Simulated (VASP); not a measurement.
# BaRuO3 (Pm-3m) in VASP: single point with r2SCAN

Aim: the single point of BaRuO3 with r2SCAN.

All numbers are computed with VASP 6.6.1; they aren't measurements. Logs are shortened: lines on timing, memory, paths and dates and some standing lists are left out, and cuts for length are marked.

**1. The cell of the first run**

Symmetry: Pm-3m, No. 221, cubic system. The conventional cell has a = 3.938 Å, b = 3.938 Å, c = 3.938 Å, α = 90.00°, β = 90.00°, γ = 90.00°. Within 3.7 Å of Ba (site symmetry m-3m) lie 12 O at 2.78 Å and 8 Ru at 3.41 Å. Ru (site symmetry m-3m) has 6 O at 1.97 Å within 2.6 Å. Within 2.6 Å of O (site symmetry 4/mmm) lie 2 Ru at 1.97 Å.

**2. Single point, r2SCAN, collinear spin, ferromagnetic start (12.22 Å³/atom)**

POSCAR reads:

```
BaRuO3
1.0
    3.9383554776      0.0000000000      0.0000000000
    0.0000000000      3.9383554776      0.0000000000
    0.0000000000      0.0000000000      3.9383554776
Ba Ru O
1 1 3
Direct
    0.0000000000      0.0000000000      0.0000000000
    0.5000000000      0.5000000000      0.5000000000
    0.5000000000      0.5000000000      0.0000000000
    0.5000000000      0.0000000000      0.5000000000
    0.0000000000      0.5000000000      0.5000000000
```

INCAR.step1 reads:

```
SYSTEM = BaRuO3
PREC = Accurate ; ENCUT = 520
ISMEAR = 0 ; SIGMA = 0.1
LREAL = .FALSE. ; LASPH = .TRUE.
NELM = 150 ; ISPIN = 2
MAGMOM = 0 1.41 0.21 0.21 0.21 ; LMAXMIX = 4
NBANDS = 33 ; GGA = PE
ALGO = Normal ; EDIFF = 1E-4
LWAVE = .TRUE. ; LCHARG = .FALSE.
```

INCAR.step2 reads:

```
SYSTEM = BaRuO3
PREC = Accurate ; ENCUT = 520
EDIFF = 1E-7 ; ISMEAR = 0
SIGMA = 0.1 ; LREAL = .FALSE.
LASPH = .TRUE. ; NELM = 150
ALGO = Normal ; ISIF = 2
LWAVE = .FALSE. ; LCHARG = .FALSE.
ISPIN = 2 ; MAGMOM = 0 1.41 0.21 0.21 0.21
LORBIT = 11 ; LMAXMIX = 4
METAGGA = R2SCAN ; LMIXTAU = .TRUE.
NBANDS = 33 ; ISTART = 1
```

KPOINTS reads:

```
Automatic mesh
0
G
  10 10 10
  0 0 0
```

Potentials or basis: VASP PAW PBE potentials, release 64 (Ba_sv, Ru_pv, O).

Started as:

```bash
$ cat potpaw_PBE.64/Ba_sv/POTCAR potpaw_PBE.64/Ru_pv/POTCAR potpaw_PBE.64/O/POTCAR > POTCAR
$ cp INCAR.step1 INCAR
$ mpirun -np 1 vasp_std > vasp.out
$ cp INCAR.step2 INCAR
$ mpirun -np 1 vasp_std > vasp.out
```

OUTCAR:

```text
SYSTEM = BaRuO3
   PREC = Accurate
   ENCUT = 520
   EDIFF = 1E-7
   ISMEAR = 0
   LREAL = .FALSE.
   LASPH = .TRUE.
   NELM = 150
   ISIF = 2
   ISPIN = 2
   LORBIT = 11
   METAGGA = R2SCAN
   ISTART = 1

 ion  position               nearest neighbor table
   1  0.000  0.000  0.000-   3 2.78   4 2.78   5 2.78   4 2.78   5 2.78   3 2.78   5 2.78   5 2.78
                             3 2.78   4 2.78   4 2.78   3 2.78   2 3.41   2 3.41   2 3.41   2 3.41
   2  0.500  0.500  0.500-   3 1.97   4 1.97   5 1.97   3 1.97   4 1.97   5 1.97   1 3.41   1 3.41
                             1 3.41   1 3.41   1 3.41   1 3.41   1 3.41   1 3.41
   3  0.500  0.500  0.000-   2 1.97   2 1.97   1 2.78   1 2.78   1 2.78   1 2.78
   4  0.500  0.000  0.500-   2 1.97   2 1.97   1 2.78   1 2.78   1 2.78   1 2.78
   5  0.000  0.500  0.500-   2 1.97   2 1.97   1 2.78   1 2.78   1 2.78   1 2.78

  LATTYP: Found a simple cubic cell.
 ALAT       =     3.9383554776

  Lattice vectors:

 A1 = (   3.9383554776,   0.0000000000,   0.0000000000)
 A2 = (   0.0000000000,   3.9383554776,   0.0000000000)
 A3 = (   0.0000000000,   0.0000000000,   3.9383554776)

Analysis of symmetry for initial positions (statically):
=====================================================================
 Subroutine PRICEL returns:
 Original cell was already a primitive cell.

 Routine SETGRP: Setting up the symmetry group for a
 simple cubic supercell.

 Subroutine GETGRP returns: Found 48 space group operations
 (whereof 48 operations were pure point group operations)
 out of a pool of 48 trial point group operations.

The static configuration has the point symmetry O_h .

Analysis of symmetry for dynamics (positions and initial velocities):
=====================================================================
 Subroutine PRICEL returns:
 Original cell was already a primitive cell.

 Routine SETGRP: Setting up the symmetry group for a
 simple cubic supercell.

 Subroutine GETGRP returns: Found 48 space group operations
 (whereof 48 operations were pure point group operations)
 out of a pool of 48 trial point group operations.

The dynamic configuration has the point symmetry O_h .

Analysis of structural, dynamic, and magnetic symmetry:
=====================================================================
 Subroutine PRICEL returns:
 Original cell was already a primitive cell.

 Routine SETGRP: Setting up the symmetry group for a
 simple cubic supercell.

 Subroutine GETGRP returns: Found 48 space group operations
 (whereof 48 operations were pure point group operations)
 out of a pool of 48 trial point group operations.

The overall configuration has the point symmetry O_h .

 Subroutine INISYM returns: Found 48 space group operations
 (whereof 48 operations are pure point group operations),
 and found     1 'primitive' translations

----------------------------------------------------------------------------------------

                                     Primitive cell

  volume of cell :      61.0864

  direct lattice vectors                    reciprocal lattice vectors
     3.938355478  0.000000000  0.000000000     0.253913088  0.000000000  0.000000000
     0.000000000  3.938355478  0.000000000     0.000000000  0.253913088  0.000000000
     0.000000000  0.000000000  3.938355478     0.000000000  0.000000000  0.253913088

  length of vectors
     3.938355478  3.938355478  3.938355478     0.253913088  0.253913088  0.253913088

  position of ions in fractional coordinates (direct lattice)
     0.000000000  0.000000000  0.000000000
     0.500000000  0.500000000  0.500000000
     0.500000000  0.500000000  0.000000000
     0.500000000  0.000000000  0.500000000
     0.000000000  0.500000000  0.500000000

  ion indices of the primitive-cell ions
   primitive index   ion index
                 1           1
                 2           2
                 3           3
                 4           4
                 5           5

[... 28 lines left out ...]
  0.000000  0.000000  0.000000      1.000000
  0.100000  0.000000  0.000000      6.000000
  0.200000  0.000000  0.000000      6.000000
  0.300000  0.000000  0.000000      6.000000
  0.400000  0.000000  0.000000      6.000000
  0.500000  0.000000  0.000000      3.000000
[... 16 lines left out ...]
  0.200000  0.100000  0.100000     24.000000
  0.300000  0.100000  0.100000     24.000000
 [... further k-points ...]
   k-points           NKPTS =     56   k-points in BZ     NKDIM =     56   number of bands    NBANDS=     33
   number of dos      NEDOS =    301   number of ions     NIONS =      5
   total plane-waves  NPLWV =  27000
   dimension x,y,z NGX =    30 NGY =   30 NGZ =   30
   dimension x,y,z NGXF=    60 NGYF=   60 NGZF=   60
   ions per type =               1   1   3
   NGX,Y,Z   is equivalent  to a cutoff of  12.66, 12.66, 12.66 a.u.
   NGXF,Y,Z  is equivalent  to a cutoff of  25.33, 25.33, 25.33 a.u.
 SYSTEM =  BaRuO3
   PREC   = accura    normal or accurate (medium, high low for compatibility)
   ISTART =      1    job   : 0-new  1-cont  2-samecut
   ICHARG =      0    charge: 1-file 2-atom 10-const
   ISPIN  =      2    spin polarized calculation?
   LNONCOLLINEAR =      F non collinear calculations
   LSORBIT =      F    spin-orbit coupling
   LASPH  =      T    aspherical Exc in radial PAW
   ENCUT  =  520.0 eV  38.22 Ry    6.18 a.u.   7.32  7.32  7.32*2*pi/ulx,y,z
   NELM   =    150;   NELMIN=  2; NELMDL=  0     # of ELM steps
   EDIFF  = 0.1E-06   stopping-criterion for ELM
   LREAL  =      F    real-space projection
   EDIFFG = 0.1E-05   stopping-criterion for IOM
   NSW    =      0    number of steps for IOM
   IBRION =     -1    ionic relax: 0-MD 1-quasi-New 2-CG
   NFREE  =      0    steps in history (QN), initial steepest desc. (CG)
   ISIF   =      2    stress and relaxation
   ISYM   =      2    0-nonsym 1-usesym 2-fastsym
   POTIM  = 0.5000    time-step for ionic-motion
   TEBEG  =    0.0;   TEEND  =   0.0 temperature during run
   PSTRESS=    0.0 pullay stress
   NELECT =      42.0000    total number of electrons
   NUPDOWN=      -1.0000    fix difference up-down
   EMIN   =  10.00;   EMAX   =-10.00  energy-range for DOS
   EFERMI =   0.00;   METHOD = LEGACY
   ISMEAR =     0;   SIGMA  =   0.10  broadening in eV -4-tet -1-fermi 0-gaus
   EFERMI_NEDOS =   21; number of points for ismear=-14 and -15
   IALGO  =     38    algorithm
   IMIX   =      4    mixing-type and parameters
     AMIX     =   0.40;   BMIX     =  1.00
     AMIX_MAG =   1.60;   BMIX_MAG =  1.00
  volume/ion in A,a.u.               =      12.22        82.45
  Fermi-wavevector in a.u.,A,eV,Ry     =   1.444917  2.730498 28.406056  2.087786
  Thomas-Fermi vector in A             =   2.563158
   LORBIT       =     11    0 simple, 1 ext, 2 COOP (PROOUT), +10 PAW based schemes
   METAGGA = R2SCAN    functional components
   LHFCALC =     F    Hartree Fock is set to
   AEXX    =    0.0000 exact exchange contribution
   IVDW    =     0    specifies the selected vdW correction
   LEPSILON=     F    determine dielectric tensor
   LRPA    =     F    only Hartree local field effects (RPA)
 spin polarized calculation
 Gauss-broadening in eV      SIGMA  =   0.10
  energy-cutoff  :      520.00
  volume of cell :       61.09
 maximum number of plane-waves:      1667
 NGX is ok and might be reduce to    30
   NGX = 15   NGY = 15   NGZ = 15

 number of electron      41.9999989 magnetization       2.0457889

 Free energy of the ion-electron system (eV)
  ---------------------------------------------------
  ext. energy  EPLUGINS =         0.00000000
  ---------------------------------------------------
  free energy    TOTEN  =       -79.56132585 eV

  energy without entropy =      -79.55118963  energy(sigma->0) =      -79.55625774

 E-fermi :   6.4138     XC(G=0): -12.5591

 val. band max:        6.4092085946   @ k =   0.3000   0.2000   0.1000
 cond. band min:       6.4163778484   @ k =   0.3000   0.3000   0.0000
 fundamental gap:      0.0071692538
 Fermi energy:         6.4138105428

 spin component 1

 k-point     1 :       0.0000    0.0000    0.0000
  band No.  band energies     occupation
      1     -40.0371      1.00000
      2     -40.0371      1.00000
      3     -40.0371      1.00000
      4     -21.0147      1.00000
      5     -14.2423      1.00000
      6     -13.7616      1.00000
[... 853 lines left out ...]
     32      19.2748      0.00000
     33      21.7341      0.00000

 [... further k-points ...]

 spin component 2

 k-point     1 :       0.0000    0.0000    0.0000
  band No.  band energies     occupation
      1     -38.5730      1.00000
      2     -38.5730      1.00000
      3     -38.5730      1.00000
      4     -20.9964      1.00000
      5     -13.9167      1.00000
      6     -13.3902      1.00000
[... 853 lines left out ...]
     32      19.7794      0.00000
     33      22.0910      0.00000

 [... further k-points ...]

------------------------ aborting loop because EDIFF is reached ----------------------------------------

  FORCE on cell =-STRESS in cart. coord.  units (eV):
  Direction    XX          YY          ZZ          XY          YZ          ZX
  --------------------------------------------------------------------------------------
  -------------------------------------------------------------------------------------
  Total        5.4998243      5.4998243      5.4998243     -0.0000000     -0.0000000     -0.0000000
  in kB      144.2496143    144.2496143    144.2496143     -0.0000000     -0.0000000     -0.0000000
  external PRESSURE =     144.2496143 kB  Pullay stress =       0.0000000 kB

 VOLUME and BASIS-vectors are now :
 -----------------------------------------------------------------------------
  energy-cutoff  :      520.00
  volume of cell :       61.09
      direct lattice vectors                 reciprocal lattice vectors
     3.938355478  0.000000000  0.000000000     0.253913088  0.000000000  0.000000000
     0.000000000  3.938355478  0.000000000     0.000000000  0.253913088  0.000000000
     0.000000000  0.000000000  3.938355478     0.000000000  0.000000000  0.253913088

 POSITION                                       TOTAL-FORCE (eV/Angst)
 -----------------------------------------------------------------------------------
      0.00000      0.00000      0.00000         0.000000      0.000000      0.000000
      1.96918      1.96918      1.96918         0.000000      0.000000      0.000000
      1.96918      1.96918      0.00000         0.000000      0.000000      0.000000
      1.96918      0.00000      1.96918         0.000000      0.000000      0.000000
      0.00000      1.96918      1.96918         0.000000      0.000000      0.000000
 -----------------------------------------------------------------------------------
    total drift:                                0.000000      0.000000     -0.000000

  FREE ENERGIE OF THE ION-ELECTRON SYSTEM (eV)
  ---------------------------------------------------
  free  energy   TOTEN  =       -79.5613258485 eV

  energy  without entropy=      -79.5511896288  energy(sigma->0) =      -79.55625774

 total charge

# of ion       s       p       d       tot
------------------------------------------
    1        2.020   5.674   0.336   8.030
    2        0.341   6.363   5.746  12.451
    3        1.564   3.509   0.000   5.073
    4        1.564   3.509   0.000   5.073
    5        1.564   3.509   0.000   5.073
--------------------------------------------------
tot          7.052  22.564   6.082  35.699

 magnetization (x)

# of ion       s       p       d       tot
------------------------------------------
    1        0.001   0.006   0.002   0.009
    2       -0.009   0.002   1.402   1.394
    3        0.005   0.170   0.000   0.175
    4        0.005   0.170   0.000   0.175
    5        0.005   0.170   0.000   0.175
--------------------------------------------------
tot          0.006   0.518   1.403   1.928
```

It took 21 min on 1 thread of Intel Xeon 8259CL, shared host; peak memory 0.33 GiB.

Results:

* Free energy: -79.5613 eV
* Pressure: 14.4 GPa
* Net moment: 2.05 μB per cell
* Site moments: Ba +0.01; Ru +1.39; O +0.17 μB
* Valence electrons inside the program's atomic spheres: Ba 8.03; Ru 12.45; O 5.07

Caveat: the cell stands under pressure; the PAW data sets were made with another functional, which shifts forces and pressure a little; spin-orbit coupling is left out, which moves the levels of the heavy elements.
